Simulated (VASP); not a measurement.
# LaReN3 (P4/mmm) in VASP: a series of runs

LaReN3 is run at these levels: r2SCAN; tasks: single point.

Program: VASP 6.6.1. These are calculated values, not measurements. Logs are shortened: lines on timing, memory, paths and dates and some standing lists are left out, and cuts for length are marked.

### Step 1. The cell of the first run

Symmetry: P4/mmm, No. 123, tetragonal system. The conventional cell has a = 3.915 Å, b = 3.915 Å, c = 3.955 Å, α = 90.00°, β = 90.00°, γ = 90.00°. Within 3.6 Å of La (site symmetry 4/mmm) lie 12 N at 2.77 to 2.78 Å and 8 Re at 3.40 Å. Re (site symmetry 4/mmm) has 6 N at 1.96 to 1.98 Å within 2.6 Å. N (site symmetry mmm) has 2 Re at 1.96 Å within 2.6 Å. N (site symmetry 4/mmm) has 2 Re at 1.98 Å within 2.6 Å.

### Step 2. Single point, r2SCAN

Input file POSCAR:

```
LaReN3
1.0
    3.9153438621      0.0000000000      0.0000000000
    0.0000000000      3.9153438621      0.0000000000
    0.0000000000      0.0000000000      3.9548927900
La Re N
1 1 3
Direct
    0.0000000000      0.0000000000      0.0000000000
    0.5000000000      0.5000000000      0.5000000000
    0.0000000000      0.5000000000      0.5000000000
    0.5000000000      0.0000000000      0.5000000000
    0.5000000000      0.5000000000      0.0000000000
```

Input file INCAR.step1:

```
SYSTEM = LaReN3
  PREC = Accurate
  ENCUT = 520
  ISMEAR = -1
  SIGMA = 0.1
  LREAL = .False.
  LASPH = .True.
  NELM = 100
  NBANDS = 24
  GGA = PE
  ALGO = Normal
  EDIFF = 1E-4
  LWAVE = .True.
  LCHARG = .False.
```

Input file INCAR.step2:

```
SYSTEM = LaReN3
  PREC = Accurate
  ENCUT = 520
  EDIFF = 1E-6
  ISMEAR = -1
  SIGMA = 0.1
  LREAL = .False.
  LASPH = .True.
  NELM = 100
  ALGO = Normal
  ISIF = 2
  LWAVE = .False.
  LCHARG = .False.
  METAGGA = R2SCAN
  LMIXTAU = .True.
  NBANDS = 24
  ISTART = 1
```

Input file KPOINTS:

```
regular mesh
0
Gamma
  9 9 9
  0 0 0
```

Potentials or basis: VASP PAW PBE potentials, release 64 (La, Re, N).

Started as:

```bash
$ cat potpaw_PBE.64/La/POTCAR potpaw_PBE.64/Re/POTCAR potpaw_PBE.64/N/POTCAR > POTCAR
$ cp INCAR.step1 INCAR
$ mpirun -np 1 vasp_std > vasp.out
$ cp INCAR.step2 INCAR
$ mpirun -np 1 vasp_std > vasp.out
```

OUTCAR:

```text
SYSTEM = LaReN3
   PREC = Accurate
   ENCUT = 520
   EDIFF = 1E-6
   ISMEAR = -1
   LREAL = .False.
   LASPH = .True.
   NELM = 100
   ISIF = 2
   METAGGA = R2SCAN
   ISTART = 1

 ion  position               nearest neighbor table
   1  0.000  0.000  0.000-   2 3.40   2 3.40   2 3.40   2 3.40   2 3.40   2 3.40   2 3.40   2 3.40

   2  0.500  0.500  0.500-   3 1.96   4 1.96   4 1.96   3 1.96   5 1.98   5 1.98   1 3.40   1 3.40
                             1 3.40   1 3.40   1 3.40   1 3.40   1 3.40   1 3.40
   3  0.000  0.500  0.500-   2 1.96   2 1.96
   4  0.500  0.000  0.500-   2 1.96   2 1.96
   5  0.500  0.500  0.000-   2 1.98   2 1.98

  LATTYP: Found a simple tetragonal cell.
 ALAT       =     3.9153438621
 C/A-ratio  =     1.0101010101

  Lattice vectors:

 A1 = (   3.9153438621,   0.0000000000,   0.0000000000)
 A2 = (   0.0000000000,   3.9153438621,   0.0000000000)
 A3 = (   0.0000000000,   0.0000000000,   3.9548927900)

Analysis of symmetry for initial positions (statically):
=====================================================================
 Subroutine PRICEL returns:
 Original cell was already a primitive cell.

 Routine SETGRP: Setting up the symmetry group for a
 simple tetragonal supercell.

 Subroutine GETGRP returns: Found 16 space group operations
 (whereof 16 operations were pure point group operations)
 out of a pool of 16 trial point group operations.

The static configuration has the point symmetry D_4h.

Analysis of symmetry for dynamics (positions and initial velocities):
=====================================================================
 Subroutine PRICEL returns:
 Original cell was already a primitive cell.

 Routine SETGRP: Setting up the symmetry group for a
 simple tetragonal supercell.

 Subroutine GETGRP returns: Found 16 space group operations
 (whereof 16 operations were pure point group operations)
 out of a pool of 16 trial point group operations.

The dynamic configuration has the point symmetry D_4h.

 Subroutine INISYM returns: Found 16 space group operations
 (whereof 16 operations are pure point group operations),
 and found     1 'primitive' translations

----------------------------------------------------------------------------------------

                                     Primitive cell
[... 88 lines left out ...]
   PREC   = accura    normal or accurate (medium, high low for compatibility)
   ISTART =      1    job   : 0-new  1-cont  2-samecut
   ICHARG =      0    charge: 1-file 2-atom 10-const
   ISPIN  =      1    spin polarized calculation?
   LNONCOLLINEAR =      F non collinear calculations
   LSORBIT =      F    spin-orbit coupling
   LASPH  =      T    aspherical Exc in radial PAW
   ENCUT  =  520.0 eV  38.22 Ry    6.18 a.u.   7.28  7.28  7.35*2*pi/ulx,y,z
   NELM   =    100;   NELMIN=  2; NELMDL=  0     # of ELM steps
   EDIFF  = 0.1E-05   stopping-criterion for ELM
   LREAL  =      F    real-space projection
[... 7 lines left out ...]
   TEBEG  =    0.0;   TEEND  =   0.0 temperature during run
   PSTRESS=    0.0 pullay stress
   NELECT =      33.0000    total number of electrons
   NUPDOWN=      -1.0000    fix difference up-down
   EMIN   =  10.00;   EMAX   =-10.00  energy-range for DOS
   EFERMI =   0.00;   METHOD = LEGACY
   ISMEAR =    -1;   SIGMA  =   0.10  broadening in eV -4-tet -1-fermi 0-gaus
   EFERMI_NEDOS =   21; number of points for ismear=-14 and -15
   IALGO  =     38    algorithm
   IMIX   =      4    mixing-type and parameters
     AMIX     =   0.40;   BMIX     =  1.00
     AMIX_MAG =   1.60;   BMIX_MAG =  1.00
  volume/ion in A,a.u.               =      12.13        81.83
  Fermi-wavevector in a.u.,A,eV,Ry     =   1.336661  2.525923 24.309023  1.786663
  Thomas-Fermi vector in A             =   2.465270
   LORBIT       =      0    0 simple, 1 ext, 2 COOP (PROOUT), +10 PAW based schemes
   METAGGA = R2SCAN    functional components
   LHFCALC =     F    Hartree Fock is set to
   AEXX    =    0.0000 exact exchange contribution
   IVDW    =     0    specifies the selected vdW correction
   LEPSILON=     F    determine dielectric tensor
   LRPA    =     F    only Hartree local field effects (RPA)
 non-spin polarized calculation
  energy-cutoff  :      520.00
  volume of cell :       60.63
 maximum number of plane-waves:      1653
 NGX is ok and might be reduce to    30
   NGX = 15   NGY = 15   NGZ = 15

 number of electron      32.9999996 magnetization

 Free energy of the ion-electron system (eV)
  ---------------------------------------------------
  ext. energy  EPLUGINS =         0.00000000
  ---------------------------------------------------
  free energy    TOTEN  =      -114.10982205 eV

  energy without entropy =     -114.05247973  energy(sigma->0) =     -114.08115089

 E-fermi :   9.3865     XC(G=0): -12.9327

 val. band max:        9.3778319861   @ k =   0.2222   0.0000   0.2222
 cond. band min:       9.3876625372   @ k =   0.2222   0.1111   0.0000
 fundamental gap:      0.0098305511
 Fermi energy:         9.3864611911

 k-point     1 :       0.0000    0.0000    0.0000
  band No.  band energies     occupation
      1     -24.0908      2.00000
      2      -8.0461      2.00000
      3      -7.3226      2.00000
      4      -7.2956      2.00000
      5      -7.2956      2.00000
      6      -6.6156      2.00000
[... 637 lines left out ...]
     23      12.6765      0.00000
     24      12.7111      0.00000

 [... further k-points ...]

------------------------ aborting loop because EDIFF is reached ----------------------------------------

  FORCE on cell =-STRESS in cart. coord.  units (eV):
  Direction    XX          YY          ZZ          XY          YZ          ZX
  --------------------------------------------------------------------------------------
  -------------------------------------------------------------------------------------
  Total        2.3743791      2.3743791      1.4124446      0.0000000      0.0000000      0.0000000
  in kB       62.7460099     62.7460099     37.3256588      0.0000000      0.0000000      0.0000000
  external PRESSURE =      54.2725595 kB  Pullay stress =       0.0000000 kB

 VOLUME and BASIS-vectors are now :
 -----------------------------------------------------------------------------
  energy-cutoff  :      520.00
  volume of cell :       60.63
      direct lattice vectors                 reciprocal lattice vectors
     3.915343862  0.000000000  0.000000000     0.255405409  0.000000000  0.000000000
     0.000000000  3.915343862  0.000000000     0.000000000  0.255405409  0.000000000
     0.000000000  0.000000000  3.954892790     0.000000000  0.000000000  0.252851355

 POSITION                                       TOTAL-FORCE (eV/Angst)
 -----------------------------------------------------------------------------------
      0.00000      0.00000      0.00000         0.000000      0.000000      0.000000
      1.95767      1.95767      1.97745         0.000000      0.000000      0.000000
      0.00000      1.95767      1.97745         0.000000      0.000000      0.000000
      1.95767      0.00000      1.97745         0.000000      0.000000      0.000000
      1.95767      1.95767      0.00000         0.000000      0.000000      0.000000
 -----------------------------------------------------------------------------------
    total drift:                               -0.000000      0.000000     -0.000000

  FREE ENERGIE OF THE ION-ELECTRON SYSTEM (eV)
  ---------------------------------------------------
  free  energy   TOTEN  =      -114.1098220487 eV

  energy  without entropy=     -114.0524797258  energy(sigma->0) =     -114.08115089
```

OSZICAR.step1:

```text
N       E                     dE             d eps       ncg     rms          rms(c)
DAV:   1     0.256292429214E+03    0.25629E+03   -0.13604E+04  5264   0.206E+03
DAV:   2    -0.465723144468E+01   -0.26095E+03   -0.22881E+03  6048   0.399E+02
DAV:   3    -0.508748006472E+02   -0.46218E+02   -0.43619E+02  6296   0.153E+02
DAV:   4    -0.550071075840E+02   -0.41323E+01   -0.38440E+01  6560   0.369E+01
DAV:   5    -0.555218531842E+02   -0.51475E+00   -0.48093E+00  5472   0.117E+01    0.641E+01
DAV:   6    -0.466536208841E+02    0.88682E+01   -0.74486E+01  6744   0.942E+01    0.898E+00
DAV:   7    -0.461128885942E+02    0.54073E+00   -0.10818E+01  7000   0.509E+01    0.168E+01
DAV:   8    -0.459083156834E+02    0.20457E+00   -0.13021E+00  7048   0.206E+01    0.320E+00
DAV:   9    -0.458849731080E+02    0.23343E-01   -0.99639E-02  6856   0.522E+00    0.688E-01
DAV:  10    -0.458832046504E+02    0.17685E-02   -0.19847E-02  6880   0.191E+00    0.313E-01
DAV:  11    -0.458833690914E+02   -0.16444E-03   -0.16622E-03  5824   0.373E-01    0.834E-02
DAV:  12    -0.458834488962E+02   -0.79805E-04   -0.15276E-04  3640   0.112E-01
   1 F= -.45883449E+02 E0= -.45854360E+02  d E =-.581788E-01
```

It took 9 min on 1 thread of AMD EPYC 7R43 (Zen 3), shared host; peak memory 0.24 GiB.

What came out:

```yaml
Free_energy: -114.1098 eV
Pressure: 5.4 GPa
Band_gap_on_the_k_mesh: zero (an odd number of electrons rules out a gap without spin polarisation)
```

Stress tensor (GPa, compression positive):
```
6.27 0.00 0.00
0.00 6.27 0.00
0.00 0.00 3.73
```

Levels at points of the mesh, in eV from the Fermi level:
```
           k point  band 14  band 15  band 16  band 17  band 18  band 19
(0.00, 0.00, 0.00)    -2.58    -2.54    -2.54    -0.84    -0.83    -0.83
```

Caveat: the cell stands under pressure; the PAW data sets were made with another functional, which shifts forces and pressure a little; spin-orbit coupling is left out, which moves the levels of the heavy elements; an odd number of electrons without spin polarisation forces a metal; a magnetic or distorted state may lie lower.

### Step 3. Single point, r2SCAN

This run uses another cell than the first one, of 12.25 Å³/atom.

Edit POSCAR of step 2 so:

```diff
@@ -2,4 +2,4 @@
 1.0
-    3.9153438621      0.0000000000      0.0000000000
-    0.0000000000      3.9153438621      0.0000000000
+    3.9351183260      0.0000000000      0.0000000000
+    0.0000000000      3.9351183260      0.0000000000
     0.0000000000      0.0000000000      3.9548927900
```

Input file INCAR.step1:

```
SYSTEM = LaReN3
PREC = Accurate
ENCUT = 520
ISMEAR = -1
SIGMA = 0.1
LREAL = .FALSE.
LASPH = .TRUE.
NELM = 100
NBANDS = 24
GGA = PE
ALGO = Normal
EDIFF = 1E-4
LWAVE = .TRUE.
LCHARG = .FALSE.
```

Input file INCAR.step2:

```
SYSTEM = LaReN3
PREC = Accurate
ENCUT = 520
EDIFF = 1E-6
ISMEAR = -1
SIGMA = 0.1
LREAL = .FALSE.
LASPH = .TRUE.
NELM = 100
ALGO = Normal
ISIF = 2
LWAVE = .FALSE.
LCHARG = .TRUE.
METAGGA = R2SCAN
LMIXTAU = .TRUE.
LELF = .TRUE.
LVHAR = .TRUE.
NBANDS = 24
ISTART = 1
```

Input file KPOINTS:

```
Automatic mesh
0
G
  9 9 9
  0 0 0
```

Potentials or basis: VASP PAW PBE potentials, release 64 (La, Re, N).

Started as:

```bash
$ cat potpaw_PBE.64/La/POTCAR potpaw_PBE.64/Re/POTCAR potpaw_PBE.64/N/POTCAR > POTCAR
$ cp INCAR.step1 INCAR
$ mpirun -np 1 vasp_std > vasp.out
$ cp INCAR.step2 INCAR
$ mpirun -np 1 vasp_std > vasp.out
```

OUTCAR:

```text
SYSTEM = LaReN3
   PREC = Accurate
   ENCUT = 520
   EDIFF = 1E-6
   ISMEAR = -1
   LREAL = .FALSE.
   LASPH = .TRUE.
   NELM = 100
   ISIF = 2
   METAGGA = R2SCAN
   ISTART = 1

 ion  position               nearest neighbor table
   1  0.000  0.000  0.000-   2 3.41   2 3.41   2 3.41   2 3.41   2 3.41   2 3.41   2 3.41   2 3.41

   2  0.500  0.500  0.500-   3 1.97   4 1.97   4 1.97   3 1.97   5 1.98   5 1.98   1 3.41   1 3.41
                             1 3.41   1 3.41   1 3.41   1 3.41   1 3.41   1 3.41
   3  0.000  0.500  0.500-   2 1.97   2 1.97
   4  0.500  0.000  0.500-   2 1.97   2 1.97
   5  0.500  0.500  0.000-   2 1.98   2 1.98

  LATTYP: Found a simple tetragonal cell.
 ALAT       =     3.9351183260
 C/A-ratio  =     1.0050251256

  Lattice vectors:

 A1 = (   3.9351183260,   0.0000000000,   0.0000000000)
 A2 = (   0.0000000000,   3.9351183260,   0.0000000000)
 A3 = (   0.0000000000,   0.0000000000,   3.9548927900)

Analysis of symmetry for initial positions (statically):
[... 177 lines left out ...]
  energy without entropy =     -114.07022243  energy(sigma->0) =     -114.09943507

 E-fermi :   9.2539     XC(G=0): -12.8743

 val. band max:        9.2383306459   @ k =   0.2222   0.1111   0.0000
 cond. band min:       9.2557145114   @ k =   0.4444   0.0000   0.2222
 fundamental gap:      0.0173838655
 Fermi energy:         9.2538710110

 k-point     1 :       0.0000    0.0000    0.0000
  band No.  band energies     occupation
      1     -24.2456      2.00000
      2      -8.1070      2.00000
      3      -7.4627      2.00000
      4      -7.4497      2.00000
      5      -7.4497      2.00000
      6      -6.6566      2.00000
[... 637 lines left out ...]
     23      12.5001      0.00000
     24      12.5349      0.00000

 [... further k-points ...]

------------------------ aborting loop because EDIFF is reached ----------------------------------------

  FORCE on cell =-STRESS in cart. coord.  units (eV):
  Direction    XX          YY          ZZ          XY          YZ          ZX
  --------------------------------------------------------------------------------------
  -------------------------------------------------------------------------------------
  Total        1.1324521      1.1324521      0.6736243      0.0000000      0.0000000      0.0000000
  in kB       29.6264838     29.6264838     17.6229271      0.0000000      0.0000000      0.0000000
  external PRESSURE =      25.6252982 kB  Pullay stress =       0.0000000 kB

 VOLUME and BASIS-vectors are now :
 -----------------------------------------------------------------------------
  energy-cutoff  :      520.00
  volume of cell :       61.24
      direct lattice vectors                 reciprocal lattice vectors
     3.935118326  0.000000000  0.000000000     0.254121965  0.000000000  0.000000000
     0.000000000  3.935118326  0.000000000     0.000000000  0.254121965  0.000000000
     0.000000000  0.000000000  3.954892790     0.000000000  0.000000000  0.252851355

 POSITION                                       TOTAL-FORCE (eV/Angst)
 -----------------------------------------------------------------------------------
      0.00000      0.00000      0.00000         0.000000      0.000000      0.000000
      1.96756      1.96756      1.97745         0.000000      0.000000      0.000000
      0.00000      1.96756      1.97745         0.000000      0.000000      0.000000
      1.96756      0.00000      1.97745         0.000000      0.000000      0.000000
      1.96756      1.96756      0.00000         0.000000      0.000000      0.000000
 -----------------------------------------------------------------------------------
    total drift:                                0.000000     -0.000000      0.000000

  FREE ENERGIE OF THE ION-ELECTRON SYSTEM (eV)
  ---------------------------------------------------
  free  energy   TOTEN  =      -114.1286477107 eV

  energy  without entropy=     -114.0702224303  energy(sigma->0) =     -114.09943507
```

OSZICAR.step1:

```text
N       E                     dE             d eps       ncg     rms          rms(c)
DAV:   1     0.260344276870E+03    0.26034E+03   -0.13692E+04  5280   0.206E+03
DAV:   2    -0.373751134077E+01   -0.26408E+03   -0.23159E+03  6144   0.401E+02
DAV:   3    -0.513621167395E+02   -0.47625E+02   -0.44348E+02  6488   0.154E+02
DAV:   4    -0.552455530627E+02   -0.38834E+01   -0.37070E+01  6616   0.373E+01
DAV:   5    -0.555925775826E+02   -0.34702E+00   -0.33989E+00  5320   0.111E+01    0.627E+01
DAV:   6    -0.467270551188E+02    0.88655E+01   -0.75649E+01  6720   0.943E+01    0.887E+00
DAV:   7    -0.461518968379E+02    0.57516E+00   -0.11391E+01  7000   0.522E+01    0.166E+01
DAV:   8    -0.459377105602E+02    0.21419E+00   -0.13376E+00  7080   0.209E+01    0.295E+00
DAV:   9    -0.459155419935E+02    0.22169E-01   -0.10053E-01  6944   0.505E+00    0.675E-01
DAV:  10    -0.459136433884E+02    0.18986E-02   -0.19612E-02  6880   0.192E+00    0.297E-01
DAV:  11    -0.459138192170E+02   -0.17583E-03   -0.15643E-03  5936   0.358E-01    0.688E-02
DAV:  12    -0.459139088335E+02   -0.89616E-04   -0.13446E-04  3544   0.108E-01
   1 F= -.45913909E+02 E0= -.45884328E+02  d E =-.591626E-01
```

Run time: 13 min. Hardware: 1 thread of AMD EPYC 7R43 (Zen 3), shared host; peak memory 0.24 GiB.

What came out:

* Free energy: -114.1286 eV
* Pressure: 2.6 GPa
* Band gap on the k mesh: zero (an odd number of electrons rules out a gap without spin polarisation)

Caveat: the PAW data sets were made with another functional, which shifts forces and pressure a little; spin-orbit coupling is left out, which moves the levels of the heavy elements; an odd number of electrons without spin polarisation forces a metal; a magnetic or distorted state may lie lower.

### Step 4. Single point, r2SCAN

This run uses another cell than the first one, of 12.50 Å³/atom.

Edit POSCAR of step 3 so:

```diff
@@ -2,4 +2,4 @@
 1.0
-    3.9351183260      0.0000000000      0.0000000000
-    0.0000000000      3.9351183260      0.0000000000
+    3.9746672540      0.0000000000      0.0000000000
+    0.0000000000      3.9746672540      0.0000000000
     0.0000000000      0.0000000000      3.9548927900
```

Input file INCAR.step1:

```
PREC = Accurate ; ENCUT = 520
ISMEAR = -1 ; SIGMA = 0.1
LREAL = F ; LASPH = T
NELM = 80 ; NBANDS = 24
GGA = PE ; ALGO = Normal
EDIFF = 1E-4 ; LWAVE = T
LCHARG = F
```

Input file INCAR.step2:

```
PREC = Accurate ; ENCUT = 520
EDIFF = 1E-6 ; ISMEAR = -1
SIGMA = 0.1 ; LREAL = F
LASPH = T ; NELM = 80
ALGO = Normal ; ISIF = 2
LWAVE = F ; LCHARG = T
METAGGA = R2SCAN ; LMIXTAU = T
LELF = T ; LVHAR = T
NBANDS = 24 ; ISTART = 1
```

Input file KPOINTS:

```
regular mesh
0
Gamma
  9 9 9
```

Started as:

```bash
$ cat potpaw_PBE.64/La/POTCAR potpaw_PBE.64/Re/POTCAR potpaw_PBE.64/N/POTCAR > POTCAR
$ cp INCAR.step1 INCAR
$ mpirun -np 1 vasp_std > vasp.out
$ cp INCAR.step2 INCAR
$ mpirun -np 1 vasp_std > vasp.out
```

It took 9.4 min on 1 thread of AMD EPYC 7R43 (Zen 3), shared host; peak memory 0.25 GiB.

It converged, with:

* Free energy: -114.1292 eV
* Pressure: -2.8 GPa
* Band gap on the k mesh: zero (an odd number of electrons rules out a gap without spin polarisation)

Stress tensor (GPa, compression positive):
```
-3.20  0.00  0.00
 0.00 -3.20  0.00
 0.00  0.00 -2.12
```

Levels at points of the mesh, in eV from the Fermi level:
| k point | band 14 | band 15 | band 16 | band 17 | band 18 | band 19 |
| --- | --- | --- | --- | --- | --- | --- |
| (0.00, 0.00, 0.00) | -2.43 | -2.43 | -2.41 | -0.81 | -0.81 | -0.81 |

Caveat: the PAW data sets were made with another functional, which shifts forces and pressure a little; spin-orbit coupling is left out, which moves the levels of the heavy elements; an odd number of electrons without spin polarisation forces a metal; a magnetic or distorted state may lie lower.

(Continued in part 2 of 2.)
